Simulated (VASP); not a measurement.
**NdN with PBEsol + D3(BJ) + U: from relaxation to properties**

What structure does NdN take at this level, and what are its properties? The steps: magnetic order: ferromagnetic, magnetic order: antiferromagnetic, q = (0, 0, 1/2), magnetic order: antiferromagnetic, q = (1/2, 1/2, 0), the orders side by side, full relaxation (PBEsol + D3(BJ) + U), second relaxation, density, ELF and potential (PBEsol + D3(BJ) + U), bands along the symmetry lines (PBEsol + D3(BJ) + U), total and projected DOS (PBEsol + D3(BJ) + U), volume scan with PBEsol + D3(BJ) + U, fit for PBEsol + D3(BJ) + U and band structure (PBEsol + D3(BJ) + U), changed input. The start is a cell from a database of measured crystal structures.

Main program and level: VASP 6.6.1; PBEsol with D3(BJ), DFT+U (Nd f 7 eV), spin-polarised from a ferromagnetic start (one magnetic atom a cell); plane waves and PAW (Nd, N), in the first sound run; inputs show where later runs differ.

**1. Starting point**

The structure is cubic, space group Fm-3m (No. 225). Conventional cell: a = 5.132 Å, b = 5.132 Å, c = 5.132 Å, α = 90.00°, β = 90.00°, γ = 90.00°. Nearest to Nd lie 6 N at 2.57 Å. N has 6 Nd at 2.57 Å nearest. Farther neighbours and most contacts between anions are not listed.

**2. Magnetic order: ferromagnetic**

The properties of a magnet depend on its order, so a few collinear patterns are compared first on the cell as listed, beginning with all moments parallel. PBEsol restores the gradient expansion of exchange and is tuned for the cells of solids. A dispersion term adds the long-range attraction that semilocal functionals lack. D3 with Becke-Johnson damping keeps a finite attraction at short range. A Hubbard U penalises fractional filling of the localised shell, which semilocal functionals favour.

Contents of INCAR:

```
SYSTEM = NdN
PREC = Accurate
ENCUT = 520
EDIFF = 1E-06
NELM = 150
ISMEAR = 0
SIGMA = 0.05
LREAL = .FALSE.
ALGO = Normal
GGA = PS
IVDW = 12
NBANDS = 18
ISPIN = 2
MAGMOM = 3 0
LDAU = .TRUE.
LDAUTYPE = 2
LDAUL = 3 -1
LDAUU = 7 0
LDAUJ = 0 0
LDAUPRINT = 1
LASPH = .TRUE.
LMAXMIX = 6
AMIX = 0.2
BMIX = 1E-04
AMIX_MAG = 0.8
BMIX_MAG = 1E-04
LORBIT = 11
LWAVE = .FALSE.
LCHARG = .FALSE.
KPAR = 4
ISIF = 2
```

Contents of POSCAR:

```
NdN
1.0
    0.0000000000      2.5660000000      2.5660000000
    2.5660000000      0.0000000000      2.5660000000
    2.5660000000      2.5660000000      0.0000000000
Nd N
1 1
Direct
    0.5000000000      0.5000000000      0.5000000000
    0.0000000000      0.0000000000      0.0000000000
```

Contents of KPOINTS:

```
Automatic mesh
0
Gamma
8 8 8
0 0 0
```

PAW data sets: Nd and N (PBE family, release 64).

Command:

```console
mpirun -np 4 vasp_std
```

The log of the run:

```text
[banner, memory and clock lines left out]
running    4 mpi-ranks, on    1 nodes
 distrk:  each k-point on    1 cores,    4 groups
 distr:  one band on    1 cores,    1 groups

 POSCAR found type information on POSCAR NdN
 POSCAR found :  2 types and       2 ions
|                                                                             |
|               ----> ADVICE to this user running VASP <----                  |
|                                                                             |
|     You enforced a specific xc type in the INCAR file but a different       |
|     [... a line on the potential file left out ...]
|     I HOPE YOU KNOW WHAT YOU ARE DOING!                                     |
|                                                                             |

 LDA part: xc-table for (Slater+PW92), standard interpolation
 POSCAR, INCAR and KPOINTS ok, starting setup
 FFT: planning ... GRIDC
 FFT: planning ... GRID_SOFT
 FFT: planning ... GRID
 WAVECAR not read
 entering main loop
       N       E                     dE             d eps       ncg     rms          rms(c)
DAV:   1     0.121080602080E+03    0.12108E+03   -0.77282E+03  2608   0.266E+03
DAV:   2    -0.311010257916E+01   -0.12419E+03   -0.11050E+03  3210   0.335E+02
DAV:   3    -0.182245164544E+02   -0.15114E+02   -0.14473E+02  3624   0.171E+02
DAV:   4    -0.192070230806E+02   -0.98251E+00   -0.95539E+00  3860   0.291E+01
DAV:   5    -0.193203603971E+02   -0.11334E+00   -0.11299E+00  3246   0.578E+00    0.437E+01
DAV:   6    -0.156244959873E+02    0.36959E+01   -0.14845E+02  3640   0.117E+02    0.720E+01
DAV:   7    -0.121776640908E+02    0.34468E+01   -0.77802E+01  3526   0.131E+02    0.454E+01
DAV:   8    -0.134325184665E+02   -0.12549E+01   -0.14873E+01  3940   0.203E+01    0.465E+01
DAV:   9    -0.140912159953E+02   -0.65870E+00   -0.54022E+01  3664   0.199E+01    0.389E+01
DAV:  10    -0.100526635139E+02    0.40386E+01   -0.70754E+00  3600   0.279E+01    0.288E+01
DAV:  11     0.300878363436E+01    0.13061E+02   -0.12002E+01  3312   0.468E+01    0.140E+01
DAV:  12    -0.394439081085E+01   -0.69532E+01   -0.41370E-01  3390   0.117E+01    0.144E+01
DAV:  13    -0.137751287528E+02   -0.98307E+01   -0.28885E+00  3390   0.359E+01    0.558E+00
DAV:  14    -0.148033746532E+02   -0.10282E+01   -0.92869E-01  3662   0.992E+00    0.860E+00
DAV:  15    -0.146222692614E+02    0.18111E+00   -0.50120E-02  3730   0.300E+00    0.731E+00
DAV:  16    -0.141453149592E+02    0.47695E+00   -0.11730E-01  3370   0.519E+00    0.243E+00
DAV:  17    -0.146623416212E+02   -0.51703E+00   -0.14869E-01  3726   0.426E+00    0.306E+00
DAV:  18    -0.148528179148E+02   -0.19048E+00   -0.73491E-02  3578   0.566E+00    0.326E+00
DAV:  19    -0.149057131717E+02   -0.52895E-01   -0.11374E-02  3834   0.146E+00    0.367E+00
DAV:  20    -0.148842526013E+02    0.21461E-01   -0.30126E-03  3532   0.543E-01    0.257E+00
DAV:  21    -0.149012434169E+02   -0.16991E-01   -0.28888E-03  3592   0.127E+00    0.154E+00
DAV:  22    -0.149861038358E+02   -0.84860E-01   -0.27950E-02  3520   0.312E+00    0.116E+00
DAV:  23    -0.150453814435E+02   -0.59278E-01   -0.53628E-02  3566   0.450E+00    0.974E-01
DAV:  24    -0.150330858658E+02    0.12296E-01   -0.76665E-03  3696   0.143E+00    0.132E+00
DAV:  25    -0.150485304586E+02   -0.15445E-01   -0.12202E-02  3540   0.231E+00    0.707E-01
DAV:  26    -0.150468229798E+02    0.17075E-02   -0.94099E-04  3414   0.330E-01    0.721E-01
DAV:  27    -0.150487188645E+02   -0.18959E-02   -0.14184E-03  3612   0.828E-01    0.202E-01
DAV:  28    -0.150508878891E+02   -0.21690E-02   -0.17062E-03  3660   0.725E-01    0.195E-01
DAV:  29    -0.150511762529E+02   -0.28836E-03   -0.60427E-04  3996   0.410E-01    0.705E-02
DAV:  30    -0.150511742883E+02    0.19647E-05   -0.51194E-05  3632   0.112E-01    0.701E-02
DAV:  31    -0.150511861079E+02   -0.11820E-04   -0.13636E-05  3464   0.668E-02    0.783E-02
DAV:  32    -0.150511821599E+02    0.39481E-05   -0.54251E-06  3250   0.434E-02    0.596E-02
DAV:  33    -0.150511853760E+02   -0.32162E-05   -0.10377E-05  3234   0.540E-02    0.257E-02
DAV:  34    -0.150511855910E+02   -0.21498E-06   -0.41391E-06  2832   0.364E-02
   1 F= -.15737299E+02 E0= -.15734001E+02  d E =-.659625E-02  mag=     3.0088
```

Elapsed: 32 s, on 4 MPI ranks of AMD EPYC 9R45, shared host; peak memory 0.77 GiB.

Lines that name or quote the potential files are left out of all logs, and their timing lines are given in words.

From OUTCAR (step 2):

```text
ion  position               nearest neighbor table
   1  0.500  0.500  0.500-   2 2.57   2 2.57   2 2.57   2 2.57   2 2.57   2 2.57
   2  0.000  0.000  0.000-   1 2.57   1 2.57   1 2.57   1 2.57   1 2.57   1 2.57

  LATTYP: Found a face centered cubic cell.
 ALAT       =     5.1320000000

 Subroutine GETGRP returns: Found 48 space group operations
 (whereof 48 operations were pure point group operations)

The static configuration has the point symmetry O_h .

 Found     29 irreducible k-points:

   k-points           NKPTS =     29   k-points in BZ     NKDIM =     29   number of bands    NBANDS=     18

   dimension x,y,z NGX =    28 NGY =   28 NGZ =   28
   dimension x,y,z NGXF=    56 NGYF=   56 NGZF=   56

   ENCUT  =  520.0 eV  38.22 Ry    6.18 a.u.   6.75  6.75  6.75*2*pi/ulx,y,z

   NELECT =      19.0000    total number of electrons

 k-points in reciprocal lattice and weights: Automatic mesh
   0.00000000  0.00000000  0.00000000       0.002
   0.12500000  0.00000000  0.00000000       0.016
   0.25000000  0.00000000  0.00000000       0.016
   0.37500000  0.00000000  0.00000000       0.016
   0.50000000  0.00000000  0.00000000       0.008
   0.12500000  0.12500000  0.00000000       0.012
   0.25000000  0.12500000  0.00000000       0.047
   0.37500000  0.12500000  0.00000000       0.047
   0.50000000  0.12500000  0.00000000       0.047
[...]
-0.37500000  0.50000000  0.12500000       0.023
  -0.25000000  0.50000000  0.25000000       0.012

atom =   1  type =  1  l = 3

 onsite density matrix

spin component  1

  0.2759  0.0000 -0.3438 -0.0000 -0.0000  0.0000  0.0000
  0.0000  0.9740 -0.0000  0.0000  0.0000 -0.0000 -0.0000
 -0.3438 -0.0000  0.4534  0.0000  0.0000  0.0000  0.0000
 -0.0000  0.0000  0.0000  0.0096  0.0000 -0.0000  0.0000
 -0.0000  0.0000  0.0000  0.0000  0.4534 -0.0000  0.3438
  0.0000 -0.0000  0.0000 -0.0000 -0.0000  0.7197 -0.0000
  0.0000 -0.0000  0.0000  0.0000  0.3438 -0.0000  0.2759

spin component  2

  0.0057 -0.0000  0.0026  0.0000 -0.0000 -0.0000 -0.0000
 -0.0000  0.0002  0.0000 -0.0000  0.0000  0.0000 -0.0000
  0.0026  0.0000  0.0043 -0.0000 -0.0000 -0.0000  0.0000
  0.0000 -0.0000 -0.0000  0.0077 -0.0000 -0.0000 -0.0000
 -0.0000  0.0000 -0.0000 -0.0000  0.0043  0.0000 -0.0026
 -0.0000  0.0000 -0.0000 -0.0000  0.0000  0.0023  0.0000
 -0.0000 -0.0000  0.0000 -0.0000 -0.0026  0.0000  0.0057

 occupancies and eigenvectors

  o =  0.0002  v =  0.0000  0.0000  0.0000  0.0000  0.0000  0.0000  0.0000 -0.0000 -1.0000  0.0000 -0.0000 -0.0000  0.0000 -0.0000      0.0000  0.0000  0.0000  0.0000  0.0000  0.0000  0.0000  0.0000  0.0000  0.0000  0.0000  0.0000  0.0000  0.0000
  o =  0.0023  v =  0.0000  0.0000  0.0000  0.0000  0.0000  0.0000  0.0000  0.0001 -0.0000 -0.0001 -0.0000  0.0000 -1.0000  0.0000      0.0000  0.0000  0.0000  0.0000  0.0000  0.0000  0.0000  0.0000  0.0000  0.0000  0.0000  0.0000  0.0000  0.0000
  o =  0.0023  v =  0.0000  0.0000  0.0000  0.0000  0.0000  0.0000  0.0000  0.0030  0.0000 -0.0038 -0.0000 -0.7906 -0.0001 -0.6124      0.0000  0.0000  0.0000  0.0000  0.0000  0.0000  0.0000  0.0000  0.0000  0.0000  0.0000  0.0000  0.0000  0.0000
  o =  0.0023  v =  0.0000  0.0000  0.0000  0.0000  0.0000  0.0000  0.0000 -0.6124  0.0000  0.7906  0.0000 -0.0038 -0.0002 -0.0030      0.0000  0.0000  0.0000  0.0000  0.0000  0.0000  0.0000  0.0000  0.0000  0.0000  0.0000  0.0000  0.0000  0.0000
  o =  0.0077  v =  0.0000  0.0000  0.0000  0.0000  0.0000  0.0000  0.0000  0.0117 -0.0000  0.0091 -0.0000  0.6123  0.0000 -0.7905      0.0000  0.0000  0.0000  0.0000  0.0000  0.0000  0.0000  0.0000  0.0000  0.0000  0.0000  0.0000  0.0000  0.0000
  o =  0.0077  v =  0.0000  0.0000  0.0000  0.0000  0.0000  0.0000  0.0000 -0.7905 -0.0000 -0.6123  0.0001  0.0091  0.0000 -0.0117      0.0000  0.0000  0.0000  0.0000  0.0000  0.0000  0.0000  0.0000  0.0000  0.0000  0.0000  0.0000  0.0000  0.0000
  o =  0.0077  v =  0.0000  0.0000  0.0000  0.0000  0.0000  0.0000  0.0000  0.0001 -0.0000  0.0000  1.0000  0.0000 -0.0000 -0.0000      0.0000  0.0000  0.0000  0.0000  0.0000  0.0000  0.0000  0.0000  0.0000  0.0000  0.0000  0.0000  0.0000  0.0000
  o =  0.0096  v = -0.7906  0.0000 -0.6124 -0.0000 -0.0000  0.0000  0.0000  0.0000  0.0000  0.0000  0.0000  0.0000  0.0000  0.0000      0.0000  0.0000  0.0000  0.0000  0.0000  0.0000  0.0000  0.0000  0.0000  0.0000  0.0000  0.0000  0.0000  0.0000
  o =  0.0096  v =  0.0000 -0.0000  0.0000 -0.0051 -0.6124 -0.0000  0.7906  0.0000  0.0000  0.0000  0.0000  0.0000  0.0000  0.0000      0.0000  0.0000  0.0000  0.0000  0.0000  0.0000  0.0000  0.0000  0.0000  0.0000  0.0000  0.0000  0.0000  0.0000
  o =  0.0096  v =  0.0000 -0.0000  0.0000 -1.0000  0.0031 -0.0000 -0.0041  0.0000  0.0000  0.0000  0.0000  0.0000  0.0000  0.0000      0.0000  0.0000  0.0000  0.0000  0.0000  0.0000  0.0000  0.0000  0.0000  0.0000  0.0000  0.0000  0.0000  0.0000
  o =  0.7197  v =  0.0000  0.0000 -0.0000  0.0000  0.0011 -1.0000  0.0009  0.0000  0.0000  0.0000  0.0000  0.0000  0.0000  0.0000      0.0000  0.0000  0.0000  0.0000  0.0000  0.0000  0.0000  0.0000  0.0000  0.0000  0.0000  0.0000  0.0000  0.0000
  o =  0.7197  v = -0.6124  0.0000  0.7906  0.0000  0.0000 -0.0000 -0.0000  0.0000  0.0000  0.0000  0.0000  0.0000  0.0000  0.0000      0.0000  0.0000  0.0000  0.0000  0.0000  0.0000  0.0000  0.0000  0.0000  0.0000  0.0000  0.0000  0.0000  0.0000
  o =  0.7197  v =  0.0000  0.0000  0.0000  0.0000 -0.7906 -0.0014 -0.6124  0.0000  0.0000  0.0000  0.0000  0.0000  0.0000  0.0000      0.0000  0.0000  0.0000  0.0000  0.0000  0.0000  0.0000  0.0000  0.0000  0.0000  0.0000  0.0000  0.0000  0.0000
  o =  0.9740  v =  0.0000 -1.0000  0.0000 -0.0000 -0.0000 -0.0000 -0.0000  0.0000  0.0000  0.0000  0.0000  0.0000  0.0000  0.0000      0.0000  0.0000  0.0000  0.0000  0.0000  0.0000  0.0000  0.0000  0.0000  0.0000  0.0000  0.0000  0.0000  0.0000

 average (electrostatic) potential at core
       1 -54.9877       2 -62.0772

 E-fermi :   4.5716

 spin component 1
 k-point     1 :       0.0000    0.0000    0.0000
  band No.  band energies     occupation
    ...
      5      -7.2675      1.00000
      6       2.6599      1.00000
      7       4.5410      0.80675
      8       4.5410      0.80672
      9       4.5410      0.80658
     10       4.7002      0.00014
     11       4.7002      0.00014
     12       4.7002      0.00014
     13       7.7233      0.00000
     14       7.7234      0.00000
    ...

 k-point     2 :       0.1250    0.0000    0.0000
  band No.  band energies     occupation
    ...
      8       4.3009      1.00000
      9       4.3009      1.00000
     10       4.4857      0.99242
     11       4.4857      0.99241
     12       4.5425      0.79465
     13       7.7612      0.00000
     14       8.1031      0.00000
     15       8.1031      0.00000
     16       9.3524      0.00000
     17       9.7122      0.00000
    ...

 k-point     3 :       0.2500    0.0000    0.0000
  band No.  band energies     occupation
    ...
      8       3.5554      1.00000
      9       3.5554      1.00000
     10       4.3829      1.00000
     11       4.3829      1.00000
     12       4.5461      0.76427
     13       8.0468      0.00000
     14       9.0015      0.00000
     15       9.0015      0.00000
     16       9.7590      0.00000
     17       9.7590      0.00000
    ...

 k-point     4 :       0.3750    0.0000    0.0000
  band No.  band energies     occupation
    ...
      8       2.9767      1.00000
      9       2.9767      1.00000
     10       4.3077      1.00000
     11       4.3077      1.00000
     12       4.5497      0.73157
     13       8.6784      0.00000
     14       9.4340      0.00000
     15       9.4340      0.00000
     16      10.1212      0.00000
     17      10.5407      0.00000
    ...

 k-point     5 :       0.5000    0.0000    0.0000
  band No.  band energies     occupation
    ...
      8       2.7673      1.00000
      9       2.8906      1.00000
     10       4.2819      1.00000
     11       4.2819      1.00000
     12       4.5512      0.71745
     13       9.0993      0.00000
     14       9.4693      0.00000
     15       9.4693      0.00000
     16      10.1375      0.00000
     17      11.1368      0.00000
    ...

 k-point     6 :       0.1250    0.1250    0.0000
  band No.  band energies     occupation
    ...
      6       2.6863      1.00000
      7       3.4682      1.00000
      8       4.3689      1.00000
      9       4.3689      1.00000
     10       4.4982      0.98100
     11       4.6930      0.00030
     12       4.6930      0.00030
     13       7.1186      0.00000
     14       8.4939      0.00000
     15       8.4939      0.00000
    ...

 Edisp (eV)   -0.68611

  Total      -1.01312    -1.01312    -1.01312     0.00000     0.00000     0.00000
  in kB     -48.03637   -48.03637   -48.03637     0.00000     0.00000     0.00000
  external pressure =      -48.04 kB  Pullay stress =        0.00 kB

  energy-cutoff  :      520.00
  volume of cell :       33.79
      direct lattice vectors                 reciprocal lattice vectors
     0.000000000  2.566000000  2.566000000    -0.194855807  0.194855807  0.194855807
     2.566000000  0.000000000  2.566000000     0.194855807 -0.194855807  0.194855807
     2.566000000  2.566000000  0.000000000     0.194855807  0.194855807 -0.194855807

 POSITION                                       TOTAL-FORCE (eV/Angst)
 -----------------------------------------------------------------------------------
      2.56600      2.56600      2.56600        -0.000000      0.000000      0.000000
      0.00000      0.00000      0.00000         0.000000     -0.000000     -0.000000
 -----------------------------------------------------------------------------------
    total drift:                                0.000000      0.000000      0.000000

  FREE ENERGIE OF THE ION-ELECTRON SYSTEM (eV)
  ---------------------------------------------------
  free  energy   TOTEN  =       -15.7372991490 eV

  energy  without entropy=      -15.7307029015  energy(sigma->0) =      -15.73400103

 total charge
# of ion       s       p       d       f       tot
--------------------------------------------------
    1        1.980   5.438   0.515   3.186  11.120
    2        1.258   2.328   0.000   0.000   3.586
--------------------------------------------------
tot          3.238   7.766   0.515   3.186  14.706

 magnetization (x)
# of ion       s       p       d       f       tot
--------------------------------------------------
    1       -0.010  -0.120   0.047   3.127   3.044
    2       -0.011  -0.235   0.000   0.000  -0.246
--------------------------------------------------
tot         -0.021  -0.355   0.047   3.127   2.798

[... 6 further parts left out ...]
```

The k-mesh is coarse for a metal. DFT+U on an f shell has many metastable occupations, and no search among them was made. The PAW data sets were made with PBE, which is usual practice but a small mismatch for other functionals. At this level the cell is under a tension of 4.8 GPa, so at these settings it is away from equilibrium.

Numbers from this step:

| Property | Result |
| --- | --- |
| SCF cycles | 34 |
| electrons | 19 |
| bands | 18 |
| irreducible k-points | 29 |
| symmetry operations | 48 |
| free energy (TOTEN) | -15.74 eV |
| energy at zero smearing | -15.73 eV |
| Fermi energy | 4.572 eV |
| pressure | -4.804 GPa |
| moment of the cell, from the last line of the log | 3.009 μB |
| metallic | yes |

Spin moment in the PAW sphere by atom:

| atom | spin moment in the PAW sphere (μB) |
| --- | --- |
| Nd1 | 3.04 |
| N2 | -0.25 |

The run ends ferromagnetic with a largest moment of 3.04 μB, and the mesh shows no gap.

(Part 1 of 12 ends here.)

[Lines on the potential files, build, host, timing and source positions are cut from VASP's logs without a mark.]

[Logs are printed without paths, hosts, clocks, repeated set-up lines and the standing remarks that a program may print on its own settings, such as how far it seeks lower states.]

[Hosts, paths, dates, database ids (printed as entryN), source tags and the programs' standing remarks are cut or masked in the printed files.]

[A measured line is paired with the nearest computed mode of its activity, which favours agreement.]

[In band tables of VASP the shares of atoms and orbitals are scaled to a sum of 1 inside the atoms' spheres.]
